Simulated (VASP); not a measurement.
# Rb3Na (Pm-3m) in VASP: notebook

Rb3Na is run at these levels: PBEsol; tasks: single point, relaxation of cell and atoms.

Program: VASP 6.6.1. These are calculated values, not measurements. Logs are shortened: lines on timing, memory, paths and dates and some standing lists are left out, and cuts for length are marked.

### Step 1. The cell of the first run

Symmetry: Pm-3m, No. 221, cubic system. The conventional cell has a = 6.598 Å, b = 6.598 Å, c = 6.598 Å, α = 90.00°, β = 90.00°, γ = 90.00°.

### Step 2. Single point, PBEsol

Contents of INCAR:

```
SYSTEM = Rb3Na
PREC     = Accurate       ! precision mode
ENCUT    = 520            ! plane-wave cutoff, eV
EDIFF    = 1E-7           ! SCF threshold, eV
ISMEAR   = 0              ! smearing method
SIGMA    = 0.1            ! smearing width, eV
LREAL    = .FALSE.        ! projectors in reciprocal space
LASPH    = .TRUE.         ! aspherical terms in the spheres
NELM     = 80             ! most SCF steps
ALGO     = Fast           ! electronic algorithm
ISIF     = 2              ! what is computed and relaxed
LWAVE    = .FALSE.        ! write WAVECAR
LCHARG   = .FALSE.        ! write CHGCAR
GGA      = PS             ! functional
NBANDS   = 25             ! bands
```

Contents of KPOINTS:

```
Automatic mesh
0
G
  6 6 6
  0 0 0
```

Contents of POSCAR:

```
Rb3Na
1.0
    6.5977527895      0.0000000000      0.0000000000
    0.0000000000      6.5977527895      0.0000000000
    0.0000000000      0.0000000000      6.5977527895
Rb Na
3 1
Direct
    0.0000000000      0.5000000000      0.5000000000
    0.5000000000      0.0000000000      0.5000000000
    0.5000000000      0.5000000000      0.0000000000
    0.0000000000      0.0000000000      0.0000000000
```

Potentials or basis: VASP PAW PBE potentials, release 64 (Rb_sv, Na_pv).

Launch:

```console
$ cat potpaw_PBE.64/Rb_sv/POTCAR potpaw_PBE.64/Na_pv/POTCAR > POTCAR
$ mpirun -np 1 vasp_std > vasp.out
```

OUTCAR:

```text
SYSTEM = Rb3Na
   PREC = Accurate
   ENCUT = 520
   EDIFF = 1E-7
   ISMEAR = 0
   LREAL = .FALSE.
   LASPH = .TRUE.
   NELM = 80
   ISIF = 2
   GGA = PS

 ion  position               nearest neighbor table
   1  0.000  0.500  0.500-   2 4.67   3 4.67   3 4.67   2 4.67   2 4.67   3 4.67   3 4.67   2 4.67

   2  0.500  0.000  0.500-   1 4.67   3 4.67   3 4.67   1 4.67   3 4.67   3 4.67   1 4.67   1 4.67

   3  0.500  0.500  0.000-   1 4.67   2 4.67   1 4.67   2 4.67   2 4.67   2 4.67   1 4.67   1 4.67

   4  0.000  0.000  0.000-

  LATTYP: Found a simple cubic cell.
 ALAT       =     6.5977527895

  Lattice vectors:

 A1 = (   6.5977527895,   0.0000000000,   0.0000000000)
 A2 = (   0.0000000000,   6.5977527895,   0.0000000000)
 A3 = (   0.0000000000,   0.0000000000,   6.5977527895)

Analysis of symmetry for initial positions (statically):
=====================================================================
 Subroutine PRICEL returns:
 Original cell was already a primitive cell.

 Routine SETGRP: Setting up the symmetry group for a
 simple cubic supercell.

 Subroutine GETGRP returns: Found 48 space group operations
 (whereof 48 operations were pure point group operations)
 out of a pool of 48 trial point group operations.

The static configuration has the point symmetry O_h .

Analysis of symmetry for dynamics (positions and initial velocities):
=====================================================================
 Subroutine PRICEL returns:
 Original cell was already a primitive cell.

 Routine SETGRP: Setting up the symmetry group for a
 simple cubic supercell.

 Subroutine GETGRP returns: Found 48 space group operations
 (whereof 48 operations were pure point group operations)
 out of a pool of 48 trial point group operations.

The dynamic configuration has the point symmetry O_h .

 Subroutine INISYM returns: Found 48 space group operations
 (whereof 48 operations are pure point group operations),
 and found     1 'primitive' translations

----------------------------------------------------------------------------------------

                                     Primitive cell

  volume of cell :     287.2024

  direct lattice vectors                    reciprocal lattice vectors
     6.597752790  0.000000000  0.000000000     0.151566758  0.000000000  0.000000000
     0.000000000  6.597752790  0.000000000     0.000000000  0.151566758  0.000000000
     0.000000000  0.000000000  6.597752790     0.000000000  0.000000000  0.151566758

  length of vectors
     6.597752790  6.597752790  6.597752790     0.151566758  0.151566758  0.151566758

  position of ions in fractional coordinates (direct lattice)
     0.000000000  0.500000000  0.500000000
     0.500000000  0.000000000  0.500000000
     0.500000000  0.500000000  0.000000000
     0.000000000  0.000000000  0.000000000

  ion indices of the primitive-cell ions
   primitive index   ion index
                 1           1
                 2           2
                 3           3
                 4           4

----------------------------------------------------------------------------------------

 KPOINTS: Automatic mesh

Automatic generation of k-mesh.
 Grid dimensions read from file:
 generate k-points for:    6    6    6

 Generating k-lattice:

  Cartesian coordinates                     Fractional coordinates (reciprocal lattice)
     0.025261126  0.000000000  0.000000000     0.166666667  0.000000000  0.000000000
     0.000000000  0.025261126  0.000000000     0.000000000  0.166666667  0.000000000
     0.000000000  0.000000000  0.025261126     0.000000000  0.000000000  0.166666667

  Length of vectors
     0.025261126  0.025261126  0.025261126

  Shift w.r.t. Gamma in fractional coordinates (k-lattice)
     0.000000000  0.000000000  0.000000000

 Subroutine IBZKPT returns following result:
 ===========================================

 Found     20 irreducible k-points:

 Following reciprocal coordinates:
            Coordinates               Weight
  0.000000  0.000000  0.000000      1.000000
  0.166667  0.000000  0.000000      6.000000
  0.333333  0.000000  0.000000      6.000000
  0.500000  0.000000  0.000000      3.000000
  0.166667  0.166667  0.000000     12.000000
  0.333333  0.166667  0.000000     24.000000
[... 12 lines left out ...]
  0.500000  0.500000  0.333333      6.000000
  0.500000  0.500000  0.500000      1.000000
   k-points           NKPTS =     20   k-points in BZ     NKDIM =     20   number of bands    NBANDS=     25
   number of dos      NEDOS =    301   number of ions     NIONS =      4
   total plane-waves  NPLWV = 125000
   dimension x,y,z NGX =    50 NGY =   50 NGZ =   50
   dimension x,y,z NGXF=   100 NGYF=  100 NGZF=  100
   ions per type =               3   1
   NGX,Y,Z   is equivalent  to a cutoff of  12.60, 12.60, 12.60 a.u.
   NGXF,Y,Z  is equivalent  to a cutoff of  25.20, 25.20, 25.20 a.u.
 SYSTEM =  Rb3Na
   PREC   = accura    normal or accurate (medium, high low for compatibility)
   ISTART =      0    job   : 0-new  1-cont  2-samecut
   ICHARG =      2    charge: 1-file 2-atom 10-const
   ISPIN  =      1    spin polarized calculation?
   LNONCOLLINEAR =      F non collinear calculations
   LSORBIT =      F    spin-orbit coupling
   LASPH  =      T    aspherical Exc in radial PAW
   ENCUT  =  520.0 eV  38.22 Ry    6.18 a.u.  12.27 12.27 12.27*2*pi/ulx,y,z
   NELM   =     80;   NELMIN=  2; NELMDL= -5     # of ELM steps
   EDIFF  = 0.1E-06   stopping-criterion for ELM
   LREAL  =      F    real-space projection
   EDIFFG = 0.1E-05   stopping-criterion for IOM
   NSW    =      0    number of steps for IOM
   IBRION =     -1    ionic relax: 0-MD 1-quasi-New 2-CG
   NFREE  =      0    steps in history (QN), initial steepest desc. (CG)
   ISIF   =      2    stress and relaxation
   ISYM   =      2    0-nonsym 1-usesym 2-fastsym
   POTIM  = 0.5000    time-step for ionic-motion
   TEBEG  =    0.0;   TEEND  =   0.0 temperature during run
   PSTRESS=    0.0 pullay stress
   NELECT =      34.0000    total number of electrons
   NUPDOWN=      -1.0000    fix difference up-down
   EMIN   =  10.00;   EMAX   =-10.00  energy-range for DOS
   EFERMI =   0.00;   METHOD = LEGACY
   ISMEAR =     0;   SIGMA  =   0.10  broadening in eV -4-tet -1-fermi 0-gaus
   EFERMI_NEDOS =   21; number of points for ismear=-14 and -15
   IALGO  =     68    algorithm
   IMIX   =      4    mixing-type and parameters
     AMIX     =   0.40;   BMIX     =  1.00
     AMIX_MAG =   1.60;   BMIX_MAG =  1.00
  volume/ion in A,a.u.               =      71.80       484.53
  Fermi-wavevector in a.u.,A,eV,Ry     =   0.803844  1.519045  8.791611  0.646165
  Thomas-Fermi vector in A             =   1.911788
   LORBIT       =      0    0 simple, 1 ext, 2 COOP (PROOUT), +10 PAW based schemes
   GGA     = PS    functional components
   LHFCALC =     F    Hartree Fock is set to
   AEXX    =    0.0000 exact exchange contribution
   IVDW    =     0    specifies the selected vdW correction
   LEPSILON=     F    determine dielectric tensor
   LRPA    =     F    only Hartree local field effects (RPA)
 non-spin polarized calculation
 RMM-DIIS sequential band-by-band and
 Gauss-broadening in eV      SIGMA  =   0.10
  energy-cutoff  :      520.00
  volume of cell :      287.20
 maximum number of plane-waves:      7809
 NGX is ok and might be reduce to    50
   NGX = 25   NGY = 25   NGZ = 25

 number of electron      34.0000002 magnetization

 Free energy of the ion-electron system (eV)
  ---------------------------------------------------
  ext. energy  EPLUGINS =         0.00000000
  ---------------------------------------------------
  free energy    TOTEN  =        -4.37110070 eV

  energy without entropy =       -4.35666397  energy(sigma->0) =       -4.36388233

 E-fermi :   0.1147     XC(G=0):  -5.8607

 val. band max:        0.0977991646   @ k =   0.5000   0.5000   0.1667
 cond. band min:       0.1332273622   @ k =   0.3333   0.3333   0.1667
 fundamental gap:      0.0354281976
 Fermi energy:         0.1146696463

 k-point     1 :       0.0000    0.0000    0.0000
  band No.  band energies     occupation
      1     -28.6401      2.00000
      2     -28.6285      2.00000
      3     -28.6285      2.00000
      4     -24.9300      2.00000
      5     -24.9300      2.00000
      6     -24.9300      2.00000
[... 17 lines left out ...]
     24       2.3037      0.00000
     25       2.3037      0.00000

 k-point     2 :       0.1667    0.0000    0.0000
  band No.  band energies     occupation
      1     -28.6394      2.00000
      2     -28.6292      2.00000
      3     -28.6285      2.00000
      4     -24.9300      2.00000
      5     -24.9300      2.00000
      6     -24.9300      2.00000
[... 17 lines left out ...]
     24       2.2954      0.00000
     25       2.3749      0.00000

 k-point     3 :       0.3333    0.0000    0.0000
  band No.  band energies     occupation
      1     -28.6377      2.00000
      2     -28.6309      2.00000
      3     -28.6284      2.00000
      4     -24.9300      2.00000
      5     -24.9300      2.00000
      6     -24.9300      2.00000
[... 17 lines left out ...]
     24       2.5643      0.00000
     25       2.9687      0.00000

 k-point     4 :       0.5000    0.0000    0.0000
  band No.  band energies     occupation
      1     -28.6362      2.00000
      2     -28.6323      2.00000
      3     -28.6284      2.00000
      4     -24.9300      2.00000
      5     -24.9300      2.00000
      6     -24.9300      2.00000
[... 17 lines left out ...]
     24       2.6460      0.00000
     25       2.7127      0.00000
[... 365 lines left out ...]
 k-point    18 :       0.5000    0.3333    0.3333
  band No.  band energies     occupation
      1     -28.6333      2.00000
      2     -28.6323      2.00000
      3     -28.6313      2.00000
      4     -24.9300      2.00000
      5     -24.9300      2.00000
      6     -24.9300      2.00000
[... 17 lines left out ...]
     24       3.4636      0.00000
     25       3.4679      0.00000

 k-point    19 :       0.5000    0.5000    0.3333
  band No.  band energies     occupation
      1     -28.6323      2.00000
      2     -28.6323      2.00000
      3     -28.6323      2.00000
      4     -24.9300      2.00000
      5     -24.9300      2.00000
      6     -24.9300      2.00000
[... 17 lines left out ...]
     24       3.6785      0.00000
     25       3.7557      0.00000

 k-point    20 :       0.5000    0.5000    0.5000
  band No.  band energies     occupation
      1     -28.6323      2.00000
      2     -28.6323      2.00000
      3     -28.6323      2.00000
      4     -24.9300      2.00000
      5     -24.9300      2.00000
      6     -24.9300      2.00000
[... 17 lines left out ...]
     24       3.8369      0.00000
     25       3.8400      0.00000

------------------------ aborting loop because EDIFF is reached ----------------------------------------

  FORCE on cell =-STRESS in cart. coord.  units (eV):
  Direction    XX          YY          ZZ          XY          YZ          ZX
  --------------------------------------------------------------------------------------
  -------------------------------------------------------------------------------------
  Total        0.0185238      0.0185238      0.0185238      0.0000000      0.0000000     -0.0000000
  in kB        0.1033364      0.1033364      0.1033364      0.0000000      0.0000000     -0.0000000
  external PRESSURE =       0.1033364 kB  Pullay stress =       0.0000000 kB

 VOLUME and BASIS-vectors are now :
 -----------------------------------------------------------------------------
  energy-cutoff  :      520.00
  volume of cell :      287.20
      direct lattice vectors                 reciprocal lattice vectors
     6.597752790  0.000000000  0.000000000     0.151566758  0.000000000  0.000000000
     0.000000000  6.597752790  0.000000000     0.000000000  0.151566758  0.000000000
     0.000000000  0.000000000  6.597752790     0.000000000  0.000000000  0.151566758

 POSITION                                       TOTAL-FORCE (eV/Angst)
 -----------------------------------------------------------------------------------
      0.00000      3.29888      3.29888         0.000000      0.000000      0.000000
      3.29888      0.00000      3.29888         0.000000      0.000000      0.000000
      3.29888      3.29888      0.00000         0.000000      0.000000      0.000000
      0.00000      0.00000      0.00000         0.000000      0.000000      0.000000
 -----------------------------------------------------------------------------------
    total drift:                                0.000000     -0.000000      0.000000

  FREE ENERGIE OF THE ION-ELECTRON SYSTEM (eV)
  ---------------------------------------------------
  free  energy   TOTEN  =        -4.3711006983 eV

  energy  without entropy=       -4.3566639667  energy(sigma->0) =       -4.36388233
```

Run time: 4 min. Hardware: 1 thread of AMD EPYC 9R14 (Zen 4), shared host; peak memory 0.35 GiB.

What came out:

```
Free energy            : -4.3711 eV
Pressure               : 0.0 GPa
Band gap on the k mesh : zero (bands 17 and 18 overlap by 0.71 eV)
```

Caveat: the PAW data sets were made with another functional, which shifts forces and pressure a little.

(Part 1 of 2 ends here.)
